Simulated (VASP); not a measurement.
# KAuF3 (Pm-3m) in VASP: notebook

The runs below take KAuF3 through single point, with PBEsol.

Everything below comes from runs of VASP 6.6.1. Logs are shortened: lines on timing, memory, paths and dates and some standing lists are left out, and cuts for length are marked.

## (1) The cell of the first run

Symmetry: Pm-3m, No. 221, cubic system. The conventional cell has a = 4.484 Å, b = 4.484 Å, c = 4.484 Å, α = 90.00°, β = 90.00°, γ = 90.00°. K (site symmetry m-3m) has 12 F at 3.17 Å and 8 Au at 3.88 Å within 4.2 Å. Au (site symmetry m-3m) has 6 F at 2.24 Å within 3.0 Å. Within 3.0 Å of F (site symmetry 4/mmm) lie 2 Au at 2.24 Å.

## (2) Single point, PBEsol

Input file INCAR:

```
PREC = Accurate
ENCUT = 600
EDIFF = 1E-6
ISMEAR = 1
SIGMA = 0.25
LREAL = F
LASPH = T
NELM = 120
ALGO = Normal
ISIF = 2
LWAVE = F
LCHARG = T
GGA = PS
LELF = T
LVHAR = T
NBANDS = 28
GGA_COMPAT = F
```

Input file KPOINTS:

```
regular mesh
0
Gamma
  5 5 5
```

Input file POSCAR:

```
KAuF3
1.0
    4.4844000000      0.0000000000      0.0000000000
    0.0000000000      4.4844000000      0.0000000000
    0.0000000000      0.0000000000      4.4844000000
K Au F
1 1 3
Direct
    0.5000000000      0.5000000000      0.5000000000
    0.0000000000      0.0000000000      0.0000000000
    0.5000000000      0.0000000000      0.0000000000
    0.0000000000      0.0000000000      0.5000000000
    0.0000000000      0.5000000000      0.0000000000
```

Potentials or basis: VASP PAW PBE potentials, release 64 (K_sv, Au, F).

On the command line:

```sh
cat potpaw_PBE.64/K_sv/POTCAR potpaw_PBE.64/Au/POTCAR potpaw_PBE.64/F/POTCAR > POTCAR
mpirun -np 1 vasp_std > vasp.out
```

OUTCAR:

```text
PREC = Accurate
   ENCUT = 600
   EDIFF = 1E-6
   ISMEAR = 1
   LREAL = F
   LASPH = T
   NELM = 120
   ISIF = 2
   GGA = PS

 ion  position               nearest neighbor table
   1  0.500  0.500  0.500-
   2  0.000  0.000  0.000-   3 2.24   4 2.24   5 2.24   4 2.24   5 2.24   3 2.24
   3  0.500  0.000  0.000-   2 2.24   2 2.24
   4  0.000  0.000  0.500-   2 2.24   2 2.24
   5  0.000  0.500  0.000-   2 2.24   2 2.24

  LATTYP: Found a simple cubic cell.
 ALAT       =     4.4844000000

  Lattice vectors:

 A1 = (   4.4844000000,   0.0000000000,   0.0000000000)
 A2 = (   0.0000000000,   4.4844000000,   0.0000000000)
 A3 = (   0.0000000000,   0.0000000000,   4.4844000000)

Analysis of symmetry for initial positions (statically):
=====================================================================
 Subroutine PRICEL returns:
 Original cell was already a primitive cell.

 Routine SETGRP: Setting up the symmetry group for a
 simple cubic supercell.

 Subroutine GETGRP returns: Found 48 space group operations
 (whereof 48 operations were pure point group operations)
 out of a pool of 48 trial point group operations.

The static configuration has the point symmetry O_h .

Analysis of symmetry for dynamics (positions and initial velocities):
=====================================================================
 Subroutine PRICEL returns:
 Original cell was already a primitive cell.

 Routine SETGRP: Setting up the symmetry group for a
 simple cubic supercell.

 Subroutine GETGRP returns: Found 48 space group operations
 (whereof 48 operations were pure point group operations)
 out of a pool of 48 trial point group operations.

The dynamic configuration has the point symmetry O_h .

 Subroutine INISYM returns: Found 48 space group operations
 (whereof 48 operations are pure point group operations),
 and found     1 'primitive' translations

----------------------------------------------------------------------------------------

                                     Primitive cell

  volume of cell :      90.1806

  direct lattice vectors                    reciprocal lattice vectors
     4.484400000  0.000000000  0.000000000     0.222995273  0.000000000  0.000000000
     0.000000000  4.484400000  0.000000000     0.000000000  0.222995273  0.000000000
     0.000000000  0.000000000  4.484400000     0.000000000  0.000000000  0.222995273

  length of vectors
     4.484400000  4.484400000  4.484400000     0.222995273  0.222995273  0.222995273

  position of ions in fractional coordinates (direct lattice)
     0.500000000  0.500000000  0.500000000
     0.000000000  0.000000000  0.000000000
     0.500000000  0.000000000  0.000000000
     0.000000000  0.000000000  0.500000000
     0.000000000  0.500000000  0.000000000

  ion indices of the primitive-cell ions
   primitive index   ion index
                 1           1
                 2           2
                 3           3
                 4           4
                 5           5

----------------------------------------------------------------------------------------

 KPOINTS: regular mesh

Automatic generation of k-mesh.
 Grid dimensions read from file:
 generate k-points for:    5    5    5

 Generating k-lattice:

  Cartesian coordinates                     Fractional coordinates (reciprocal lattice)
     0.044599055  0.000000000  0.000000000     0.200000000  0.000000000  0.000000000
     0.000000000  0.044599055  0.000000000     0.000000000  0.200000000  0.000000000
     0.000000000  0.000000000  0.044599055     0.000000000  0.000000000  0.200000000

  Length of vectors
     0.044599055  0.044599055  0.044599055

  Shift w.r.t. Gamma in fractional coordinates (k-lattice)
     0.000000000  0.000000000  0.000000000

 Subroutine IBZKPT returns following result:
 ===========================================

 Found     10 irreducible k-points:

 Following reciprocal coordinates:
            Coordinates               Weight
  0.000000  0.000000  0.000000      1.000000
  0.200000  0.000000  0.000000      6.000000
  0.400000  0.000000  0.000000      6.000000
  0.200000  0.200000  0.000000     12.000000
  0.400000  0.200000  0.000000     24.000000
  0.400000  0.400000  0.000000     12.000000
  0.200000  0.200000  0.200000      8.000000
  0.400000  0.200000  0.200000     24.000000
  0.400000  0.400000  0.200000     24.000000
  0.400000  0.400000  0.400000      8.000000
   k-points           NKPTS =     10   k-points in BZ     NKDIM =     10   number of bands    NBANDS=     28
   number of dos      NEDOS =    301   number of ions     NIONS =      5
   total plane-waves  NPLWV =  46656
   dimension x,y,z NGX =    36 NGY =   36 NGZ =   36
   dimension x,y,z NGXF=    72 NGYF=   72 NGZF=   72
   ions per type =               1   1   3
   NGX,Y,Z   is equivalent  to a cutoff of  13.35, 13.35, 13.35 a.u.
   NGXF,Y,Z  is equivalent  to a cutoff of  26.69, 26.69, 26.69 a.u.
 SYSTEM =  unknown system
   PREC   = accura    normal or accurate (medium, high low for compatibility)
   ISTART =      0    job   : 0-new  1-cont  2-samecut
   ICHARG =      2    charge: 1-file 2-atom 10-const
   ISPIN  =      1    spin polarized calculation?
   LNONCOLLINEAR =      F non collinear calculations
   LSORBIT =      F    spin-orbit coupling
   LASPH  =      T    aspherical Exc in radial PAW
   ENCUT  =  600.0 eV  44.10 Ry    6.64 a.u.   8.96  8.96  8.96*2*pi/ulx,y,z
   NELM   =    120;   NELMIN=  2; NELMDL= -5     # of ELM steps
   EDIFF  = 0.1E-05   stopping-criterion for ELM
   LREAL  =      F    real-space projection
   EDIFFG = 0.1E-04   stopping-criterion for IOM
   NSW    =      0    number of steps for IOM
   IBRION =     -1    ionic relax: 0-MD 1-quasi-New 2-CG
   NFREE  =      0    steps in history (QN), initial steepest desc. (CG)
   ISIF   =      2    stress and relaxation
   ISYM   =      2    0-nonsym 1-usesym 2-fastsym
   POTIM  = 0.5000    time-step for ionic-motion
   TEBEG  =    0.0;   TEEND  =   0.0 temperature during run
   PSTRESS=    0.0 pullay stress
   NELECT =      41.0000    total number of electrons
   NUPDOWN=      -1.0000    fix difference up-down
   EMIN   =  10.00;   EMAX   =-10.00  energy-range for DOS
   EFERMI =   0.00;   METHOD = LEGACY
   ISMEAR =     1;   SIGMA  =   0.25  broadening in eV -4-tet -1-fermi 0-gaus
   EFERMI_NEDOS =   21; number of points for ismear=-14 and -15
   IALGO  =     38    algorithm
   IMIX   =      4    mixing-type and parameters
     AMIX     =   0.40;   BMIX     =  1.00
     AMIX_MAG =   1.60;   BMIX_MAG =  1.00
  volume/ion in A,a.u.               =      18.04       121.71
  Fermi-wavevector in a.u.,A,eV,Ry     =   1.258824  2.378833 21.560316  1.584639
  Thomas-Fermi vector in A             =   2.392415
   LORBIT       =      0    0 simple, 1 ext, 2 COOP (PROOUT), +10 PAW based schemes
   GGA     = PS    functional components
   LHFCALC =     F    Hartree Fock is set to
   AEXX    =    0.0000 exact exchange contribution
   IVDW    =     0    specifies the selected vdW correction
   LEPSILON=     F    determine dielectric tensor
   LRPA    =     F    only Hartree local field effects (RPA)
 non-spin polarized calculation
 Methfessel and Paxton  Order N= 1 SIGMA  =   0.25
  energy-cutoff  :      600.00
  volume of cell :       90.18
 maximum number of plane-waves:      3034
 NGX is ok and might be reduce to    36
   NGX = 17   NGY = 17   NGZ = 17

 number of electron      41.0000011 magnetization

 Free energy of the ion-electron system (eV)
  ---------------------------------------------------
  ext. energy  EPLUGINS =         0.00000000
  ---------------------------------------------------
  free energy    TOTEN  =       -18.85244516 eV

  energy without entropy =      -18.84370559  energy(sigma->0) =      -18.84953197

 E-fermi :   0.5627     XC(G=0):  -8.9876

 val. band max:        0.5463807753   @ k =   0.4000   0.2000   0.2000
 cond. band min:       1.2955462840   @ k =   0.4000   0.4000   0.4000
 fundamental gap:      0.7491655087
 Fermi energy:         0.5627434626

 k-point     1 :       0.0000    0.0000    0.0000
  band No.  band energies     occupation
      1     -28.3362      2.00000
      2     -21.7871      2.00000
      3     -21.5280      2.00000
      4     -21.5280      2.00000
      5     -11.8543      2.00000
      6     -11.8543      2.00000
[... 20 lines left out ...]
     27       9.6162      0.00000
     28       9.6162      0.00000

 k-point     2 :       0.2000    0.0000    0.0000
  band No.  band energies     occupation
      1     -28.3348      2.00000
      2     -21.7594      2.00000
      3     -21.5273      2.00000
      4     -21.5273      2.00000
      5     -11.8611      2.00000
      6     -11.8508      2.00000
[... 20 lines left out ...]
     27       9.3475      0.00000
     28       9.6138      0.00000

 k-point     3 :       0.4000    0.0000    0.0000
  band No.  band energies     occupation
      1     -28.3327      2.00000
      2     -21.7157      2.00000
      3     -21.5261      2.00000
      4     -21.5242      2.00000
      5     -11.8719      2.00000
      6     -11.8450      2.00000
[... 20 lines left out ...]
     27       9.1476      0.00000
     28       9.6098      0.00000

 k-point     4 :       0.2000    0.2000    0.0000
  band No.  band energies     occupation
      1     -28.3336      2.00000
      2     -21.7305      2.00000
      3     -21.5270      2.00000
      4     -21.5263      2.00000
      5     -11.8658      2.00000
      6     -11.8551      2.00000
[... 144 lines left out ...]
     27       9.4545      0.00000
     28       9.6543      0.00000

 k-point     9 :       0.4000    0.4000    0.2000
  band No.  band energies     occupation
      1     -28.3288      2.00000
      2     -21.6009      2.00000
      3     -21.5239      2.00000
      4     -21.5233      2.00000
      5     -11.8904      2.00000
      6     -11.8872      2.00000
[... 20 lines left out ...]
     27       9.6021      0.00000
     28       9.6557      0.00000

 k-point    10 :       0.4000    0.4000    0.4000
  band No.  band energies     occupation
      1     -28.3273      2.00000
      2     -21.5485      2.00000
      3     -21.5217      2.00000
      4     -21.5217      2.00000
      5     -11.8997      2.00000
      6     -11.8997      2.00000
[... 20 lines left out ...]
     27       9.7141      0.00000
     28       9.7141      0.00000

------------------------ aborting loop because EDIFF is reached ----------------------------------------

  FORCE on cell =-STRESS in cart. coord.  units (eV):
  Direction    XX          YY          ZZ          XY          YZ          ZX
  --------------------------------------------------------------------------------------
  -------------------------------------------------------------------------------------
  Total       -2.0507535     -2.0507535     -2.0507535      0.0000000     -0.0000000      0.0000000
  in kB      -36.4343482    -36.4343482    -36.4343482      0.0000000     -0.0000000      0.0000000
  external PRESSURE =     -36.4343482 kB  Pullay stress =       0.0000000 kB

 VOLUME and BASIS-vectors are now :
 -----------------------------------------------------------------------------
  energy-cutoff  :      600.00
  volume of cell :       90.18
      direct lattice vectors                 reciprocal lattice vectors
     4.484400000  0.000000000  0.000000000     0.222995273  0.000000000  0.000000000
     0.000000000  4.484400000  0.000000000     0.000000000  0.222995273  0.000000000
     0.000000000  0.000000000  4.484400000     0.000000000  0.000000000  0.222995273

 POSITION                                       TOTAL-FORCE (eV/Angst)
 -----------------------------------------------------------------------------------
      2.24220      2.24220      2.24220         0.000000      0.000000      0.000000
      0.00000      0.00000      0.00000         0.000000      0.000000      0.000000
      2.24220      0.00000      0.00000         0.000000      0.000000      0.000000
      0.00000      0.00000      2.24220         0.000000      0.000000      0.000000
      0.00000      2.24220      0.00000         0.000000      0.000000      0.000000
 -----------------------------------------------------------------------------------
    total drift:                                0.000000      0.000000     -0.000000

  FREE ENERGIE OF THE ION-ELECTRON SYSTEM (eV)
  ---------------------------------------------------
  free  energy   TOTEN  =       -18.8524451569 eV

  energy  without entropy=      -18.8437055873  energy(sigma->0) =      -18.84953197
```

Run time: 14 s. Hardware: 1 thread of Intel Xeon 6975P-C (Granite Rapids), shared host; peak memory 0.21 GiB.

Results:

```
Free energy            : -18.8524 eV
Pressure               : -3.6 GPa
Band gap on the k mesh : zero (an odd number of electrons rules out a gap without spin polarisation)
```

Caveat: the cell stands under tension; the PAW data sets were made with another functional, which shifts forces and pressure a little; spin-orbit coupling is left out, which moves the levels of the heavy elements; an odd number of electrons without spin polarisation forces a metal; a magnetic or distorted state may lie lower.

## (3) Single point, PBEsol

Input file INCAR:

```
PREC = Accurate
ENCUT = 600
EDIFF = 1E-6
ISMEAR = 1
SIGMA = 0.15
LREAL = False
LASPH = True
NELM = 120
ALGO = Normal
ISIF = 2
LWAVE = False
LCHARG = False
GGA = PS
NBANDS = 28
GGA_COMPAT = False
```

Input file KPOINTS:

```
Automatic mesh
0
Gamma
  5 5 5
```

POSCAR is that of step 2.

Potentials or basis: VASP PAW PBE potentials, release 64 (K_sv, Au, F).

On the command line:

```sh
cat potpaw_PBE.64/K_sv/POTCAR potpaw_PBE.64/Au/POTCAR potpaw_PBE.64/F/POTCAR > POTCAR
mpirun -np 1 vasp_std > vasp.out
```

Run time: 13 s. Hardware: 1 thread of Intel Xeon 6975P-C (Granite Rapids), shared host; peak memory 0.21 GiB.

It converged, with:

```
Free energy            : -18.8492 eV
Pressure               : -3.6 GPa
Band gap on the k mesh : zero (an odd number of electrons rules out a gap without spin polarisation)
```

Levels at points of the mesh, in eV from the Fermi level:
```csv
k point,band 17,band 18,band 19,band 20,band 21,band 22,band 23,band 24,band 25,band 26
"(0.00, 0.00, 0.00)",-2.66,-2.66,-2.66,-2.08,-2.08,0.87,6.63,6.95,6.95,9.06
```

Caveat: the cell stands under tension; the PAW data sets were made with another functional, which shifts forces and pressure a little; spin-orbit coupling is left out, which moves the levels of the heavy elements; an odd number of electrons without spin polarisation forces a metal; a magnetic or distorted state may lie lower.

## (4) Single point, PBEsol

Input file INCAR:

```
SYSTEM = KAuF3
PREC = Accurate
ENCUT = 600
EDIFF = 1E-6
ISMEAR = 1
SIGMA = 0.1
LREAL = .False.
LASPH = .True.
NELM = 120
ALGO = Normal
ISIF = 2
LWAVE = .False.
LCHARG = .False.
GGA = PS
NBANDS = 28
GGA_COMPAT = .False.
```

Input file KPOINTS:

```
regular mesh
0
Gamma
  5 5 5
  0 0 0
```

POSCAR is that of step 3.

On the command line:

```sh
cat potpaw_PBE.64/K_sv/POTCAR potpaw_PBE.64/Au/POTCAR potpaw_PBE.64/F/POTCAR > POTCAR
mpirun -np 1 vasp_std > vasp.out
```

Run time: 13 s. Hardware: 1 thread of Intel Xeon 6975P-C (Granite Rapids), shared host; peak memory 0.21 GiB.

Results (log left out):

```yaml
Free_energy: -18.8474 eV
Pressure: -3.6 GPa
Band_gap_on_the_k_mesh: zero (an odd number of electrons rules out a gap without spin polarisation)
```

Levels at points of the mesh, in eV from the Fermi level:
| k point | band 19 | band 20 | band 21 | band 22 | band 23 | band 24 |
| --- | --- | --- | --- | --- | --- | --- |
| (0.00, 0.00, 0.00) | -2.66 | -2.08 | -2.08 | 0.87 | 6.63 | 6.95 |

Caveat: the cell stands under tension; the PAW data sets were made with another functional, which shifts forces and pressure a little; spin-orbit coupling is left out, which moves the levels of the heavy elements; an odd number of electrons without spin polarisation forces a metal; a magnetic or distorted state may lie lower.

## (5) Summary

```csv
smearing,gap on the mesh (eV),pressure (GPa)
methfessel-paxton 0.25 eV,none,-3.6
methfessel-paxton 0.15 eV,none,-3.6
methfessel-paxton 0.1 eV,none,-3.6
```

Alike in all rows: task single point; level PBEsol; potentials or basis VASP PAW PBE potentials, release 64 (K_sv, Au, F); no spin polarisation; cell as given; k mesh 5 × 5 × 5; cutoff (eV) 600.

Caveats: the cell stands under tension; the PAW data sets were made with another functional, which shifts forces and pressure a little; spin-orbit coupling is left out, which moves the levels of the heavy elements; an odd number of electrons without spin polarisation forces a metal; a magnetic or distorted state may lie lower.

Absolute energies hang on the potentials; compare differences alone.
